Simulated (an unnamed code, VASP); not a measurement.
# LaSi3Rh: VASP beside the unnamed code, part 2 of 2

Aim: how closely do two programs agree when they are given the same cell, functional and k mesh? The structure shown comes from an earlier run, which isn't shown and may have moved the atoms alone.

VASP 6.6.1 and the unnamed code.

So far: Starting point; the unnamed code: elastic constants, LDA.

### Step 3. VASP: elastic constants, LDA

Level of this step: LDA; plane waves and PAW (La, Si, Rh_pv) (VASP).

The same cell, functional (in two slightly different forms), mesh and smearing now go to VASP, with its own data sets.

Lines of VASP's logs that name or quote its potential files are left out.

File INCAR:

```
SYSTEM = LaSi3Rh
PREC = Accurate
ENCUT = 500
EDIFF = 1E-08
NELM = 200
ISMEAR = 0
SIGMA = 0.1
LREAL = .FALSE.
ALGO = Normal
GGA = PW92
NBANDS = 25
LASPH = .TRUE.
LORBIT = 11
LWAVE = .FALSE.
LCHARG = .FALSE.
ISIF = 3
IBRION = 6
NFREE = 2
POTIM = 0.015
NSW = 1
GGA_COMPAT = .FALSE.
LMAXMIX = 6
KPAR = 2
```

File POSCAR:

```
LaSi3Rh
1.0
   -2.1075746510      2.1075746510      4.8786052316
    2.1075746510     -2.1075746510      4.8786052316
    2.1075746510      2.1075746510     -4.8786052316
La Si Rh
1 3 1
Direct
    0.9996619394      0.9996619394      0.0000000000
    0.4130991873      0.4130991873      0.0000000000
    0.2614822392      0.7614822392      0.5000000000
    0.7614822392      0.2614822392      0.5000000000
    0.6542733851      0.6542733851      0.0000000000
```

File KPOINTS:

```
Automatic mesh
0
Gamma
6 6 6
0 0 0
```

Potentials, in the order of the species: La, Si and Rh_pv (LDA family, release 64).

Launch:

```bash
$ mpirun -np 2 vasp_std
```

Numbers of over 12 decimals in the logs are rounded to 6 here.

What it wrote:

```text
[banner, memory and clock lines left out]
running    2 mpi-ranks, on    1 nodes
 distrk:  each k-point on    1 cores,    2 groups
 distr:  one band on    1 cores,    1 groups

 POSCAR found type information on POSCAR LaSiRh
 POSCAR found :  3 types and       5 ions
|                                                                             |
|               ----> ADVICE to this user running VASP <----                  |
|                                                                             |
|     You enforced a specific xc type in the INCAR file but a different       |
|     [... a line on the potential file left out ...]
|     I HOPE YOU KNOW WHAT YOU ARE DOING!                                     |
|                                                                             |

 LDA part: xc-table for (Slater(with rela. corr.)+PW92), standard interpolation
 POSCAR, INCAR and KPOINTS ok, starting setup
 FFT: planning ... GRIDC
 FFT: planning ... GRID_SOFT
 FFT: planning ... GRID
 WAVECAR not read
 entering main loop
       N       E                     dE             d eps       ncg     rms          rms(c)
DAV:   1     0.279602465405E+03    0.27960E+03   -0.17216E+04  1844   0.196E+03
DAV:   2     0.897453933330E+01   -0.27063E+03   -0.25975E+03  1631   0.350E+02
DAV:   3    -0.343590628200E+02   -0.43334E+02   -0.41542E+02  2338   0.131E+02
DAV:   4    -0.374476394718E+02   -0.30886E+01   -0.30439E+01  2532   0.406E+01
DAV:   5    -0.375776828913E+02   -0.13004E+00   -0.12979E+00  2230   0.644E+00    0.137E+01
DAV:   6    -0.373185052885E+02    0.25918E+00   -0.14596E+01  2199   0.252E+01    0.590E+00
DAV:   7    -0.367081047275E+02    0.61040E+00   -0.49759E+00  2184   0.177E+01    0.448E+00
DAV:   8    -0.367045652823E+02    0.35394E-02   -0.81583E-01  2320   0.466E+00    0.130E+00
DAV:   9    -0.366682744804E+02    0.36291E-01   -0.28221E-01  2312   0.350E+00    0.338E-01
DAV:  10    -0.366682732139E+02    0.12665E-05   -0.14240E-02  2368   0.815E-01    0.187E-01
DAV:  11    -0.366681026707E+02    0.17054E-03   -0.14488E-03  2424   0.250E-01    0.815E-02
DAV:  12    -0.366680894405E+02    0.13230E-04   -0.18432E-04  2312   0.814E-02    0.179E-02
DAV:  13    -0.366680902332E+02   -0.79266E-06   -0.21391E-05  2328   0.353E-02    0.673E-03
DAV:  14    -0.366680903658E+02   -0.13266E-06   -0.12726E-06  2496   0.773E-03    0.356E-03
DAV:  15    -0.366680902493E+02    0.11656E-06   -0.51261E-07  2352   0.625E-03    0.105E-03
DAV:  16    -0.366680902441E+02    0.51641E-08   -0.72197E-08  1792   0.160E-03
   1 F= -.36668090E+02 E0= -.36663204E+02  d E =-.977291E-02
[... from here on, the cycles between the ionic steps are left out ...]
   2 F= -.36652849E+02 E0= -.36647725E+02  d E =-.102493E-01
  24 F= -.36666723E+02 E0= -.36661834E+02  d E =-.977820E-02
  25 F= -.36666723E+02 E0= -.36661834E+02  d E =-.977821E-02
  26 F= -.36667587E+02 E0= -.36662773E+02  d E =-.962876E-02
  27 F= -.36666546E+02 E0= -.36661553E+02  d E =-.998542E-02
  28 F= -.36666622E+02 E0= -.36661729E+02  d E =-.978635E-02
  29 F= -.36666622E+02 E0= -.36661729E+02  d E =-.978635E-02
  30 F= -.36665402E+02 E0= -.36660322E+02  d E =-.101593E-01
 Finite differences progress:
  Degree of freedom:  15/ 15
  Displacement:        1/  2
  Total:              29/ 30
 bond charge predicted
       N       E                     dE             d eps       ncg     rms          rms(c)
DAV:   1    -0.365815162820E+02    0.83885E-01   -0.75793E+00  1764   0.345E+01    0.641E-01
DAV:   2    -0.366670422147E+02   -0.85526E-01   -0.86648E-01  2053   0.763E+00    0.366E-01
DAV:   3    -0.366678640300E+02   -0.82182E-03   -0.20441E-02  2246   0.924E-01    0.227E-01
DAV:   4    -0.366676047026E+02    0.25933E-03   -0.20162E-03  2463   0.344E-01    0.164E-01
DAV:   5    -0.366673354678E+02    0.26923E-03   -0.65015E-04  2272   0.240E-01    0.507E-02
DAV:   6    -0.366673207484E+02    0.14719E-04   -0.87850E-05  2190   0.887E-02    0.199E-02
DAV:   7    -0.366673201712E+02    0.57718E-06   -0.98233E-06  2488   0.273E-02    0.678E-03
DAV:   8    -0.366673201679E+02    0.33178E-08   -0.16236E-06  2452   0.109E-02    0.225E-03
DAV:   9    -0.366673201608E+02    0.70736E-08   -0.19572E-07  2467   0.365E-03    0.465E-04
DAV:  10    -0.366673201615E+02   -0.65847E-09   -0.12782E-08  1381   0.110E-03
  31 F= -.36667320E+02 E0= -.36662645E+02  d E =-.935128E-02
 Finite differences progress:
  Degree of freedom:  15/ 15
  Displacement:        2/  2
  Total:              30/ 30
```

From OUTCAR (step 3):

```text
ion  position               nearest neighbor table
   1  1.000  1.000  0.000-   2 3.10   2 3.10   2 3.10   2 3.10   4 3.14   4 3.14   3 3.14   3 3.14
                             4 3.31   3 3.31   4 3.31   3 3.31   5 3.34   5 3.34   5 3.34   5 3.34
   2  0.413  0.413  0.000-   5 2.35   4 2.57   3 2.57   3 2.57   4 2.57   1 3.10   1 3.10   1 3.10
                             1 3.10
   3  0.261  0.761  0.500-   5 2.35   5 2.35   2 2.57   2 2.57   4 2.98   4 2.98   4 2.98   4 2.98
                             1 3.14   1 3.14   1 3.31   1 3.31
   4  0.761  0.261  0.500-   5 2.35   5 2.35   2 2.57   2 2.57   3 2.98   3 2.98   3 2.98   3 2.98
                             1 3.14   1 3.14   1 3.31   1 3.31
   5  0.654  0.654  0.000-   3 2.35   4 2.35   3 2.35   4 2.35   2 2.35   1 3.34   1 3.34   1 3.34
                             1 3.34   1 3.37

  LATTYP: Found a body centered tetragonal cell.
 ALAT       =     4.2151493020
 C/A-ratio  =     2.3147959335

 Subroutine GETGRP returns: Found  8 space group operations
 (whereof  8 operations were pure point group operations)

The static configuration has the point symmetry C_4v.

 Found     30 irreducible k-points:

   k-points           NKPTS =     30   k-points in BZ     NKDIM =     30   number of bands    NBANDS=     25

   dimension x,y,z NGX =    42 NGY =   42 NGZ =   42
   dimension x,y,z NGXF=    84 NGYF=   84 NGZF=   84

   ENCUT  =  500.0 eV  36.75 Ry    6.06 a.u.  10.42 10.42 10.42*2*pi/ulx,y,z

   NELECT =      38.0000    total number of electrons

 k-points in reciprocal lattice and weights: Automatic mesh
   0.00000000  0.00000000  0.00000000       0.005
   0.16666667  0.00000000 -0.00000000       0.037
   0.33333333  0.00000000 -0.00000000       0.037
   0.50000000  0.00000000 -0.00000000       0.019
   0.16666667  0.16666667 -0.00000000       0.037
   0.33333333  0.16666667 -0.00000000       0.074
   0.50000000  0.16666667 -0.00000000       0.074
  -0.33333333  0.16666667  0.00000000       0.074
  -0.16666667  0.16666667  0.00000000       0.019
[...]
-0.33333333 -0.33333333  0.33333333       0.009
   0.50000000  0.50000000  0.50000000       0.005

 average (electrostatic) potential at core
       1 -93.3777       2 -80.7682       3 -81.0187       4 -81.0187       5 -72.6318

 E-fermi :  10.1867

 k-point     1 :       0.0000    0.0000    0.0000
  band No.  band energies     occupation
    ...
     14       6.7861      2.00000
     15       7.0270      2.00000
     16       7.4468      2.00000
     17       8.3545      2.00000
     18       8.3545      2.00000
     19      10.3961      0.00306
     20      10.3961      0.00306
     21      11.4351      0.00000
     22      11.6194      0.00000
     23      12.2898      0.00000
    ...

 k-point     2 :       0.1667    0.0000   -0.0000
  band No.  band energies     occupation
    ...
     16       7.5346      2.00000
     17       8.4391      2.00000
     18       8.6654      2.00000
     19       9.4978      2.00000
     20       9.8202      2.00000
     21      11.4591      0.00000
     22      11.9443      0.00000
     23      12.3497      0.00000
     24      12.3855      0.00000
     25      12.4669      0.00000

 k-point     3 :       0.3333    0.0000   -0.0000
  band No.  band energies     occupation
    ...
     16       7.7936      2.00000
     17       8.1828      2.00000
     18       8.6854      2.00000
     19       9.2243      2.00000
     20       9.7830      2.00000
     21      11.5751      0.00000
     22      12.1834      0.00000
     23      12.3977      0.00000
     24      12.4635      0.00000
     25      12.5429      0.00000

 Eigenvectors and eigenvalues of the dynamical matrix
 ----------------------------------------------------

   1 f  =   11.315860 THz    71.099643 2PiTHz  377.456451 cm-1    46.798614 meV
             X         Y         Z           dx          dy          dz
      0.000000  0.000000  9.753912     0.000000   -0.000000   -0.099233
      0.000000  0.000000  4.030696    -0.000000    0.000000   -0.814513
      2.107575  0.000000  2.551337     0.000000    0.000000    0.393690
      0.000000  2.107575  2.551337    -0.000000   -0.000000    0.393690
      0.000000  0.000000  6.383883     0.000000   -0.000000    0.129377

   2 f  =   11.304434 THz    71.027851 2PiTHz  377.075318 cm-1    46.751360 meV
             X         Y         Z           dx          dy          dz
      0.000000  0.000000  9.753912     0.019304   -0.022285    0.000000
      0.000000  0.000000  4.030696    -0.040857    0.047167    0.000000
      2.107575  0.000000  2.551337     0.059650    0.680190   -0.000000
      0.000000  2.107575  2.551337    -0.589197   -0.068863   -0.000000
      0.000000  0.000000  6.383883     0.275555   -0.318111   -0.000000

   3 f  =   11.304434 THz    71.027851 2PiTHz  377.075318 cm-1    46.751360 meV
             X         Y         Z           dx          dy          dz
      0.000000  0.000000  9.753912     0.022285    0.019304   -0.000000
      0.000000  0.000000  4.030696    -0.047167   -0.040857   -0.000000
      2.107575  0.000000  2.551337     0.068863   -0.589197    0.000000
      0.000000  2.107575  2.551337    -0.680190    0.059650    0.000000
      0.000000  0.000000  6.383883     0.318111    0.275555    0.000000

   4 f  =    9.261335 THz    58.190682 2PiTHz  308.924874 cm-1    38.301786 meV
             X         Y         Z           dx          dy          dz
      0.000000  0.000000  9.753912    -0.000000   -0.000000   -0.137837
      0.000000  0.000000  4.030696    -0.000000   -0.000000    0.405582
      2.107575  0.000000  2.551337    -0.000000    0.000000    0.495832
      0.000000  2.107575  2.551337     0.000000   -0.000000    0.495832
      0.000000  0.000000  6.383883     0.000000    0.000000   -0.569918

   5 f  =    8.715873 THz    54.763447 2PiTHz  290.730240 cm-1    36.045939 meV
             X         Y         Z           dx          dy          dz
      0.000000  0.000000  9.753912    -0.000000    0.000000    0.000000
      0.000000  0.000000  4.030696     0.000000    0.000000   -0.000000
      2.107575  0.000000  2.551337    -0.000000   -0.000000    0.707107
      0.000000  2.107575  2.551337    -0.000000    0.000000   -0.707107
      0.000000  0.000000  6.383883    -0.000000   -0.000000   -0.000000

   6 f  =    8.320432 THz    52.278817 2PiTHz  277.539742 cm-1    34.410527 meV
             X         Y         Z           dx          dy          dz
      0.000000  0.000000  9.753912    -0.200149   -0.087261    0.000000
      0.000000  0.000000  4.030696     0.846955    0.369256   -0.000000
      2.107575  0.000000  2.551337    -0.269300   -0.043778   -0.000000
      0.000000  2.107575  2.551337    -0.100413   -0.117410    0.000000
      0.000000  0.000000  6.383883    -0.016806   -0.007327   -0.000000

   7 f  =    8.320432 THz    52.278817 2PiTHz  277.539742 cm-1    34.410527 meV
             X         Y         Z           dx          dy          dz
      0.000000  0.000000  9.753912    -0.087261    0.200149   -0.000000
      0.000000  0.000000  4.030696     0.369256   -0.846955   -0.000000
      2.107575  0.000000  2.551337    -0.117410    0.100413    0.000000
      0.000000  2.107575  2.551337    -0.043778    0.269300   -0.000000
      0.000000  0.000000  6.383883    -0.007327    0.016806    0.000000

   8 f  =    4.791815 THz    30.107860 2PiTHz  159.837734 cm-1    19.817344 meV
             X         Y         Z           dx          dy          dz
      0.000000  0.000000  9.753912     0.058938    0.276434    0.000000
      0.000000  0.000000  4.030696    -0.044089   -0.206791    0.000000
      2.107575  0.000000  2.551337    -0.188729    0.040564    0.000000
      0.000000  2.107575  2.551337     0.008649   -0.885190    0.000000
      0.000000  0.000000  6.383883     0.048682    0.228329    0.000000

   9 f  =    4.791815 THz    30.107860 2PiTHz  159.837734 cm-1    19.817344 meV
             X         Y         Z           dx          dy          dz
      0.000000  0.000000  9.753912    -0.276434    0.058938    0.000000
      0.000000  0.000000  4.030696     0.206791   -0.044089   -0.000000
      2.107575  0.000000  2.551337     0.885190    0.008649   -0.000000
      0.000000  2.107575  2.551337    -0.040564   -0.188729   -0.000000
      0.000000  0.000000  6.383883    -0.228329    0.048682   -0.000000

  10 f  =    4.355202 THz    27.364543 2PiTHz  145.273910 cm-1    18.011661 meV
             X         Y         Z           dx          dy          dz
      0.000000  0.000000  9.753912    -0.000000    0.000000   -0.738516
      0.000000  0.000000  4.030696    -0.000000    0.000000    0.293097
      2.107575  0.000000  2.551337     0.000000   -0.000000    0.113928
      0.000000  2.107575  2.551337     0.000000   -0.000000    0.113928
      0.000000  0.000000  6.383883     0.000000   -0.000000    0.585431

  11 f  =    3.959353 THz    24.877348 2PiTHz  132.069797 cm-1    16.374561 meV
             X         Y         Z           dx          dy          dz
      0.000000  0.000000  9.753912    -0.460833   -0.483230    0.000000
      0.000000  0.000000  4.030696    -0.074264   -0.077873   -0.000000
      2.107575  0.000000  2.551337     0.002653    0.217453    0.000000
      0.000000  2.107575  2.551337     0.207374    0.002782   -0.000000
      0.000000  0.000000  6.383883     0.464108    0.486664   -0.000000

  12 f  =    3.959353 THz    24.877348 2PiTHz  132.069797 cm-1    16.374561 meV
             X         Y         Z           dx          dy          dz
      0.000000  0.000000  9.753912     0.483230   -0.460833   -0.000000
      0.000000  0.000000  4.030696     0.077873   -0.074264    0.000000
      2.107575  0.000000  2.551337    -0.002782    0.207374    0.000000
      0.000000  2.107575  2.551337    -0.217453    0.002653    0.000000
      0.000000  0.000000  6.383883    -0.486664    0.464108    0.000000

  13 f/i=    0.001307 THz     0.008209 2PiTHz    0.043580 cm-1     0.005403 meV
             X         Y         Z           dx          dy          dz
      0.000000  0.000000  9.753912     0.000000   -0.000000   -0.652494
      0.000000  0.000000  4.030696     0.000000   -0.000000   -0.293542
      2.107575  0.000000  2.551337     0.000000   -0.000000   -0.293564
      0.000000  2.107575  2.551337     0.000000   -0.000000   -0.293564
      0.000000  0.000000  6.383883     0.000000   -0.000000   -0.561895

  14 f/i=    0.001310 THz     0.008230 2PiTHz    0.043694 cm-1     0.005417 meV
             X         Y         Z           dx          dy          dz
      0.000000  0.000000  9.753912     0.465296   -0.457371    0.000000
      0.000000  0.000000  4.030696     0.209305   -0.205740    0.000000
      2.107575  0.000000  2.551337     0.209378   -0.205790    0.000000
      0.000000  2.107575  2.551337     0.209356   -0.205812    0.000000
      0.000000  0.000000  6.383883     0.400763   -0.393936    0.000000

  15 f/i=    0.001310 THz     0.008230 2PiTHz    0.043694 cm-1     0.005417 meV
             X         Y         Z           dx          dy          dz
      0.000000  0.000000  9.753912    -0.457371   -0.465296    0.000000
      0.000000  0.000000  4.030696    -0.205740   -0.209305    0.000000
      2.107575  0.000000  2.551337    -0.205812   -0.209356    0.000000
      0.000000  2.107575  2.551337    -0.205790   -0.209378    0.000000
      0.000000  0.000000  6.383883    -0.393936   -0.400763    0.000000

 ELASTIC MODULI CONTR FROM IONIC RELAXATION (kBar)
 Direction    XX          YY          ZZ          XY          YZ          ZX
 --------------------------------------------------------------------------------
 XX        -210.7872    -31.9692     -0.0073      0.0000      0.0000      0.0000
 YY         -31.9692   -210.7872     -0.0073      0.0000      0.0000     -0.0000
 ZZ          -0.0073     -0.0073   -319.6845      0.0000     -0.0000     -0.0000
 XY           0.0000      0.0000      0.0000      0.0000      0.0000      0.0000
 YZ           0.0000      0.0000     -0.0000      0.0000   -149.9138     -0.0000
 ZX           0.0000     -0.0000     -0.0000      0.0000     -0.0000   -149.9138
 --------------------------------------------------------------------------------

 TOTAL ELASTIC MODULI (kBar)
 Direction    XX          YY          ZZ          XY          YZ          ZX
 --------------------------------------------------------------------------------
 XX        2075.0825    861.6529    879.2109      0.0000      0.0000      0.0000
 YY         861.6529   2075.0825    879.2109      0.0000      0.0000     -0.0000
 ZZ         879.2109    879.2109   2246.1206      0.0000     -0.0000     -0.0000
 XY           0.0000      0.0000      0.0000    745.6289      0.0000      0.0000
 YZ           0.0000      0.0000     -0.0000      0.0000    776.9858     -0.0000
 ZX           0.0000     -0.0000     -0.0000      0.0000     -0.0000    776.9858
 --------------------------------------------------------------------------------

 total charge
# of ion       s       p       d       f       tot
--------------------------------------------------
    1        2.030   5.636   0.804   0.190   8.660
    2        0.787   0.884   0.000   0.000   1.671
    3        0.785   0.847   0.000   0.000   1.632
    4        0.785   0.847   0.000   0.000   1.632
    5        0.442   6.394   7.329   0.000  14.164
--------------------------------------------------
tot          4.828  14.608   8.133   0.190  27.759

[... 1 further part left out ...]
```

CONTCAR:

```
LaSi3Rh
   1.00000000000000
    -2.1075746510000002    2.1075746510000002    4.8786052315999999
     2.1075746510000002   -2.1075746510000002    4.8786052315999999
     2.1075746510000002    2.1075746510000002   -4.8786052315999999
  La              Si              Rh
     1     3     1
Direct
     0.9996619393999993    0.9996619393999993    0.0000000000000000
     0.4130991872999985    0.4130991872999985    0.0000000000000000
     0.2614822391999994    0.7614822391999994    0.5000000000000000
     0.7614822391999994    0.2614822391999994    0.5000000000000000
     0.6527360604664284    0.6527360604664284    0.0000000000000000
```

Levels, forces or a CONTCAR printed for this step are those of its last displaced cell, not of the structure at rest.

### Step 4. Side by side

Known differences besides the potentials themselves: the data sets hold 40 valence electrons in the unnamed code (on its PAW soft_1 files) and 38 in VASP; the cutoff is 260 eV in the unnamed code and 500 eV in VASP; VASP's log shows a relativistic correction to its local exchange, the unnamed code's none; VASP takes each elastic constant from one size of strain, the unnamed code from those that its log lists; the unnamed code's log warns that its cutoff lies below the recommended one. Total energies have different zeros and are not compared.

Both answers:

```csv
quantity,unnamed code,VASP,difference
C11 (GPa),201.8,207.5,-2.77 %
C22 (GPa),201.8,207.5,-2.77 %
C33 (GPa),220.4,224.6,-1.88 %
C12 (GPa),90.4,86.2,+4.89 %
C13 (GPa),86.0,87.9,-2.22 %
C23 (GPa),86.0,87.9,-2.22 %
C44 (GPa),76.0,77.7,-2.19 %
C55 (GPa),76.0,77.7,-2.19 %
C66 (GPa),76.8,74.6,+2.98 %
```

### Step 5. Results

```json
{"difference in C12 (elastic constants, LDA)": "4.9 %"}
```

In words: The difference in C12 is 4.9 % (elastic constants, LDA), at about the 5 % picked in this series as the mark of a large difference. The data sets hold unlike numbers of valence electrons (40 in the unnamed code and 38 in VASP), so part of the differences may come from the potentials. How closely two codes agree says nothing of how well the functional describes the real material.

[Lines on the potential files, build, host, timing and source positions are cut from VASP's logs without a mark.]

[Logs are printed without paths, hosts, clocks, repeated set-up lines and the standing remarks that a program may print on its own settings, such as how far it seeks lower states.]

[Hosts, paths, dates, database ids (printed as entryN), source tags and the programs' standing remarks are cut or masked in the printed files.]

[VASP runs that did not converge can be left out without a line of their own.]
